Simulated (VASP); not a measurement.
# VASP on TlCrF3: levels and jobs varied, part 4 of 7

Aim: see what TlCrF3 gives as the level of theory, the job and the settings change. The cell is invented: it takes the structure of a Materials Project entry for KCrF3 (space group 123 there), with some of its atoms replaced by other elements, volume scaled by an estimate. It may not be a known or stable phase.

VASP 6.6.1, plane waves and PAW; the level of theory is named at each step.

Still holding for the runs below: The cell holds one magnetic atom, so no antiferromagnetic order fits into it. The k-mesh is coarse for a metal. Oxides and halides of Cr are often magnetic insulators, and a metal at this level, without U or exact exchange, may be an artefact.

So far. Step 3 (Second relaxation): It ends with forces that vanish by symmetry and a pressure of 0.00 GPa. Step 4 (Reference run): In this run the pressure is 0.01 GPa, with stress components up to 0.63 GPa and forces up to 0.000 eV/Å, so either the cell is not fully relaxed at these settings or the loop stopped before the stress settled.

### Step 5. Relaxing cell and atoms (revPBE + D3

This step: revPBE with D3, spin-polarised from a ferromagnetic start (one magnetic atom a cell); plane waves and PAW (Tl_d, Cr_pv, F); invented cell (VASP 6.6.1).

Properties are meant for the cell that this level of theory prefers, so cell and atoms are relaxed first (ISIF = 3) until forces and stress are small; EDIFFG sets the threshold. revPBE by itself binds more weakly than PBE and expands cells; dispersion terms fitted to it are the larger for that. A dispersion term adds the long-range attraction that semilocal functionals lack. D3 makes the C6 coefficients depend on coordination; zero damping switches the term off at short range.

INCAR reads:

```
SYSTEM = TlCrF3
PREC = Accurate
ENCUT = 520
EDIFF = 1E-06
NELM = 100
ISMEAR = -1
SIGMA = 0.05
LREAL = .FALSE.
ALGO = Normal
GGA = RE
IVDW = 11
NBANDS = 31
ISPIN = 2
MAGMOM = 0 3 0 0 0
LMAXMIX = 4
LORBIT = 11
LWAVE = .FALSE.
LCHARG = .FALSE.
KPAR = 2
IBRION = 2
NSW = 60
ISIF = 3
EDIFFG = -0.01
```

POSCAR reads:

```
TlCrF3
1.0
    4.2086387081      0.0000000000      0.0000000000
    0.0000000000      4.2086387081      0.0000000000
    0.0000000000      0.0000000000      4.3407705160
Tl Cr F
1 1 3
Direct
    0.4835360000      0.4965860000      0.4969620000
    0.0245880000      0.0112420000      0.0065920000
   -0.0283270000      0.0265580000      0.5031420000
   -0.0165650000      0.4890880000      0.0158240000
    0.5046620000      0.0087710000      0.0097200000
```

KPOINTS reads:

```
Automatic mesh
0
Gamma
5 5 5
0 0 0
```

The projector-augmented-wave data sets are Tl_d, Cr_pv and F (PBE family, release 54).

On the command line:

```
$ mpirun -np 2 vasp_std
```

The program printed:

```text
[banner, memory and clock lines left out]
running    2 mpi-ranks, on    1 nodes
 distrk:  each k-point on    1 cores,    2 groups
 distr:  one band on    1 cores,    1 groups

 POSCAR found type information on POSCAR TlCrF
 POSCAR found :  3 types and       5 ions
|                                                                             |
|               ----> ADVICE to this user running VASP <----                  |
|                                                                             |
|     You enforced a specific xc type in the INCAR file but a different       |
|     [... a line on the potential file left out ...]
|     I HOPE YOU KNOW WHAT YOU ARE DOING!                                     |
|                                                                             |

 LDA part: xc-table for (Slater+PW92), standard interpolation
 POSCAR, INCAR and KPOINTS ok, starting setup
 FFT: planning ... GRIDC
 FFT: planning ... GRID_SOFT
 FFT: planning ... GRID
 WAVECAR not read
 entering main loop
       N       E                     dE             d eps       ncg     rms          rms(c)
DAV:   1     0.441141200357E+03    0.44114E+03   -0.24905E+04  7812   0.151E+03
DAV:   2     0.113261391567E+01   -0.44001E+03   -0.41721E+03  8755   0.414E+02
DAV:   3    -0.284741290006E+02   -0.29607E+02   -0.29343E+02  8981   0.113E+02
DAV:   4    -0.288490471226E+02   -0.37492E+00   -0.37445E+00  9090   0.133E+01
DAV:   5    -0.288561677152E+02   -0.71206E-02   -0.71152E-02  9336   0.184E+00    0.147E+01
DAV:   6    -0.264157267965E+02    0.24404E+01   -0.26652E+01  9021   0.354E+01    0.138E+01
DAV:   7    -0.260566031452E+02    0.35912E+00   -0.25075E+00  8003   0.171E+01    0.778E+00
DAV:   8    -0.260202521318E+02    0.36351E-01   -0.43334E-01  9039   0.426E+00    0.384E+00
DAV:   9    -0.260062734872E+02    0.13979E-01   -0.17392E-01  8588   0.298E+00    0.797E-01
DAV:  10    -0.260088594997E+02   -0.25860E-02   -0.51551E-02  8267   0.164E+00    0.440E-01
DAV:  11    -0.260109303969E+02   -0.20709E-02   -0.30562E-03  8778   0.429E-01    0.118E-01
DAV:  12    -0.260112846589E+02   -0.35426E-03   -0.37339E-04  8541   0.126E-01    0.753E-02
DAV:  13    -0.260115309242E+02   -0.24627E-03   -0.17917E-04  8372   0.846E-02    0.392E-02
DAV:  14    -0.260116112737E+02   -0.80349E-04   -0.10471E-04  8050   0.609E-02    0.244E-02
DAV:  15    -0.260116170288E+02   -0.57551E-05   -0.86506E-06  8758   0.205E-02    0.129E-02
DAV:  16    -0.260116179006E+02   -0.87178E-06   -0.39462E-06  6929   0.102E-02
   1 F= -.27970917E+02 E0= -.27964719E+02  d E =-.279709E+02  mag=     4.0000
 curvature:   0.00 expect dE= 0.000E+00 dE for cont linesearch  0.000E+00
 trial: gam= 0.00000 g(F)=  0.185E+00 g(S)=  0.753E+00 ort = 0.000E+00 (trialstep = 0.100E+01)
 search vector abs. value=  0.938E+00
 bond charge predicted
       N       E                     dE             d eps       ncg     rms          rms(c)
DAV:   1    -0.349809836111E+02   -0.89694E+01   -0.28055E+02  8141   0.167E+02    0.247E+01
DAV:   2    -0.269789289167E+02    0.80021E+01   -0.34156E+01  7896   0.444E+01    0.971E+00
DAV:   3    -0.261050504021E+02    0.87388E+00   -0.41997E+00  8219   0.193E+01    0.628E+00
DAV:   4    -0.260126177420E+02    0.92433E-01   -0.28385E-01  8925   0.376E+00    0.386E+00
DAV:   5    -0.259877905839E+02    0.24827E-01   -0.36867E-02  8706   0.150E+00    0.221E+00
DAV:   6    -0.259770658105E+02    0.10725E-01   -0.21310E-02  8799   0.116E+00    0.604E-01
DAV:   7    -0.259772923081E+02   -0.22650E-03   -0.47055E-03  8701   0.466E-01    0.173E-01
DAV:   8    -0.259772987118E+02   -0.64037E-05   -0.63412E-04  8773   0.207E-01    0.620E-02
DAV:   9    -0.259773263139E+02   -0.27602E-04   -0.10379E-04  8835   0.708E-02    0.280E-02
DAV:  10    -0.259773397343E+02   -0.13420E-04   -0.24944E-05  8731   0.286E-02    0.189E-02
DAV:  11    -0.259773415774E+02   -0.18431E-05   -0.50621E-06  7447   0.118E-02    0.827E-03
DAV:  12    -0.259773444562E+02   -0.28788E-05   -0.44195E-06  7408   0.138E-02    0.590E-03
DAV:  13    -0.259773447657E+02   -0.30951E-06   -0.99864E-07  6623   0.653E-03
   2 F= -.28303502E+02 E0= -.28297041E+02  d E =-.332585E+00  mag=     4.0000
[... from here on, the cycles between the ionic steps are left out ...]
   3 F= -.28277124E+02 E0= -.28270459E+02  d E =-.306207E+00  mag=     4.0000
   4 F= -.28308782E+02 E0= -.28302269E+02  d E =-.337865E+00  mag=     4.0000
   5 F= -.28308406E+02 E0= -.28301906E+02  d E =-.337489E+00  mag=     4.0000
   6 F= -.28338278E+02 E0= -.28331998E+02  d E =-.298717E-01  mag=     4.0000
   7 F= -.28357976E+02 E0= -.28351895E+02  d E =-.495695E-01  mag=     4.0000
   8 F= -.28364728E+02 E0= -.28358528E+02  d E =-.675230E-02  mag=     4.0000
   9 F= -.28365820E+02 E0= -.28359657E+02  d E =-.784488E-02  mag=     4.0000
  10 F= -.28367501E+02 E0= -.28361356E+02  d E =-.168023E-02  mag=     4.0000
  11 F= -.28370978E+02 E0= -.28364891E+02  d E =-.515722E-02  mag=     4.0000
  12 F= -.28371052E+02 E0= -.28365037E+02  d E =-.523116E-02  mag=     4.0000
  13 F= -.28372136E+02 E0= -.28366094E+02  d E =-.631554E-02  mag=     4.0000
  14 F= -.28372545E+02 E0= -.28366497E+02  d E =-.409073E-03  mag=     4.0000
  15 F= -.28372666E+02 E0= -.28366616E+02  d E =-.530289E-03  mag=     4.0000
  16 F= -.28372798E+02 E0= -.28366757E+02  d E =-.131809E-03  mag=     4.0000
  17 F= -.28373102E+02 E0= -.28367070E+02  d E =-.435239E-03  mag=     4.0000
  18 F= -.28373282E+02 E0= -.28367276E+02  d E =-.615284E-03  mag=     4.0000
  19 F= -.28373293E+02 E0= -.28367283E+02  d E =-.626491E-03  mag=     4.0000
  20 F= -.28373292E+02 E0= -.28367284E+02  d E =-.625816E-03  mag=     4.0000
 curvature:  -2.10 expect dE=-0.162E-03 dE for cont linesearch -0.808E-09
 trial: gam=-0.00792 g(F)=  0.119E-04 g(S)=  0.652E-04 ort =-0.210E-05 (trialstep = 0.184E+00)
 search vector abs. value=  0.779E-04
 bond charge predicted
       N       E                     dE             d eps       ncg     rms          rms(c)
DAV:   1    -0.260128663194E+02   -0.16466E-03   -0.45882E-04  8690   0.205E-01    0.230E-02
DAV:   2    -0.260128632695E+02    0.30499E-05   -0.27537E-05  7931   0.409E-02    0.134E-02
DAV:   3    -0.260128621723E+02    0.10972E-05   -0.20737E-06  7082   0.130E-02    0.672E-03
DAV:   4    -0.260128618771E+02    0.29525E-06   -0.51386E-07  4067   0.588E-03
  21 F= -.28373304E+02 E0= -.28367295E+02  d E =-.120115E-04  mag=     4.0000
 ZBRENT: can't locate minimum, use default step
 trial-energy change:   -0.000012  1 .order   -0.000013   -0.000014   -0.000013
 step:   0.7374(harm=  1.6105)  dis= 0.00018  next Energy=   -28.373354 (dE=-0.621E-04)
 reached required accuracy - stopping structural energy minimisation
```

Elapsed: 7.1 min, on 2 MPI ranks of Intel Xeon 6975P-C (Granite Rapids), shared host; peak memory 0.75 GiB; 14 min of CPU time.

From OUTCAR (step 5):

```text
   k-points           NKPTS =     63   k-points in BZ     NKDIM =     63   number of bands    NBANDS=     31

   NELECT =      46.0000    total number of electrons

 Edisp (eV)   -2.36059

 E-fermi :   3.5814

 spin component 1
 k-point     1 :       0.0000    0.0000    0.0000
  band No.  band energies     occupation
    ...
     22       2.1957      1.00000
     23       2.2082      1.00000
     24       2.2096      1.00000
     25       2.9397      1.00000
     26       2.9585      1.00000
     27       7.2458      0.00000
     28       8.1008      0.00000
     29       8.1866      0.00000
     30       8.1960      0.00000
     31       9.5236      0.00000

 k-point     2 :       0.2000    0.0000    0.0000
  band No.  band energies     occupation
    ...
     22       2.2088      1.00000
     23       2.3294      1.00000
     24       2.3432      1.00000
     25       2.9468      1.00000
     26       3.2526      0.99861
     27       6.2977      0.00000
     28       8.0700      0.00000
     29       8.1605      0.00000
     30       8.5491      0.00000
     31       9.5258      0.00000

 Edisp (eV)   -2.36044

  Total      -0.01854     0.00387     0.01046    -0.04006     0.02334    -0.01862
  in kB      -0.33368     0.06966     0.18816    -0.72082     0.41997    -0.33512
  external pressure =       -0.03 kB  Pullay stress =        0.00 kB

 POSITION                                       TOTAL-FORCE (eV/Angst)
 -----------------------------------------------------------------------------------
      2.19824      2.25419      2.27655         0.005424     -0.002117      0.000907
      4.42319      0.03209      0.03124         0.004760     -0.005170     -0.006983
      4.42528      0.02998      2.27722        -0.003312      0.002379      0.000544
      4.42599      2.25358      0.02880        -0.003402      0.004030      0.003121
      2.19944      0.02994      0.02918        -0.003471      0.000878      0.002411
 -----------------------------------------------------------------------------------
    total drift:                                0.000948     -0.001020     -0.000135

  FREE ENERGIE OF THE ION-ELECTRON SYSTEM (eV)
  ---------------------------------------------------
  free  energy   TOTEN  =       -28.3733041567 eV

  energy  without entropy=      -28.3612865030  energy(sigma->0) =      -28.36729533

 magnetization (x)
# of ion       s       p       d       tot
------------------------------------------
    1       -0.000   0.002   0.001   0.002
    2        0.025   0.018   3.703   3.745
    3        0.004  -0.006   0.000  -0.003
    4        0.003  -0.006   0.000  -0.002
    5        0.004  -0.006   0.000  -0.002
--------------------------------------------------
tot          0.035   0.002   3.703   3.741

[... 4 parts as in an earlier step ...]

[... 18 further parts left out ...]
```

CONTCAR:

```
TlCrF3
   1.00000000000000
     4.4528434853629886    0.0024207939074561    0.0011508018591147
     0.0024255552391035    4.4482523773213192   -0.0014495148080459
     0.0011845055441513   -0.0014634524523005    4.4950071459494838
  Tl              Cr              F
     1     1     3
Direct
     0.4932605942112342    0.5066572568030069    0.5064990065478101
     0.9933340497452788    0.0066764977198337    0.0066978111501800
     0.9936723250740735    0.0063644896376731    0.5063585689819263
     0.9936927638799822    0.5060829348024601    0.0063164087183962
     0.4939342670894391    0.0064638210370368    0.0063682046016888
```

The PAW data sets were made with PBE, which is usual practice but a small mismatch for other functionals. After so large a change of volume the plane waves of the start cell no longer fit, so the final stress carries a basis-set error.

Relaxation path:

```tsv
step	energy less that of the first step (eV)	largest force (eV/Å)	pressure (GPa)	volume (Å³)
1	0.0000	1.5133	10.60	76.89
2	-0.3326	0.6048	1.28	88.77
3	-0.3062	0.4745	-5.25	91.57
4	-0.3379	0.5574	-0.88	89.60
5	-0.3375	0.5717	-0.18	89.34
6	-0.3674	0.3540	0.56	88.94
7	-0.3871	0.1736	2.19	88.24
8	-0.3938	0.1875	-0.99	89.49
9	-0.3949	0.1650	-0.13	89.15
10	-0.3966	0.1365	-0.11	89.13
11	-0.4001	0.0835	-0.04	89.07
12	-0.4001	0.1415	0.25	88.96
13	-0.4012	0.0704	0.08	89.01
14	-0.4016	0.0562	-0.20	89.12
15	-0.4017	0.0437	-0.45	89.21
16	-0.4019	0.0393	-0.40	89.19
17	-0.4022	0.0268	-0.25	89.13
18	-0.4024	0.0116	0.05	89.02
19	-0.4024	0.0108	-0.01	89.04
20	-0.4024	0.0108	-0.02	89.04
21	-0.4024	0.0099	0.00	89.03
```

```tsv
cell as run	before	after	change
a (Å)	4.209	4.453	+5.8 %
b (Å)	4.209	4.448	+5.7 %
c (Å)	4.341	4.495	+3.6 %
α (°)	90.00	90.04	+0.0 %
β (°)	90.00	89.97	-0.0 %
γ (°)	90.00	89.94	-0.1 %
volume (Å³/atom)	15.38	17.81	+15.8 %
```

The atoms that moved most (Å, as changes of fractional coordinates times the final cell):

```tsv
atom	dx	dy	dz	length
Cr2	-0.139	-0.020	0.000	0.141
F3	0.098	-0.090	0.015	0.134
F4	0.046	0.076	-0.043	0.098
Tl1	0.043	0.045	0.043	0.076
F5	-0.048	-0.010	-0.015	0.051
```

The relaxed structure:

```xyz
5
Lattice="4.4528 0.0024 0.0012 0.0024 4.4483 -0.0014 0.0012 -0.0015 4.4950" Properties=species:S:1:pos:R:3 pbc="T T T"
Tl    2.1982    2.2542    2.2765
Cr   -0.0297    0.0297    0.0301
F    -0.0276    0.0276    2.2761
F    -0.0269    2.2512    0.0277
F     2.1994    0.0299    0.0292
```

This step gave:

```
bands                           : 31
irreducible k-points            : 63
symmetry operations             : 1
free energy (TOTEN)             : -28.37 eV
energy at zero smearing         : -28.37 eV
Fermi energy                    : 3.581 eV
pressure                        : -0.002529 GPa
SCF cycles over all ionic steps : 163
```

Spin moment in the PAW sphere by atom:

```tsv
atom	spin moment in the PAW sphere (μB)
Tl1	0.00
Cr2	3.75
F3	0.00
F4	0.00
F5	0.00
```

It ends with a largest force of 0.010 eV/Å and a pressure of 0.00 GPa.

(Part 4 of 7 ends here.)

[Lines on the potential files, build, host, timing and source positions are cut from VASP's logs without a mark.]

[Logs are printed without paths, hosts, clocks, repeated set-up lines and the standing remarks that a program may print on its own settings, such as how far it seeks lower states.]

[Hosts, paths, dates, database ids (printed as entryN), source tags and the programs' standing remarks are cut or masked in the printed files.]

[A measured line is paired with the nearest computed mode of its activity, which favours agreement.]

[In band tables of VASP the shares of atoms and orbitals are scaled to a sum of 1 inside the atoms' spheres.]
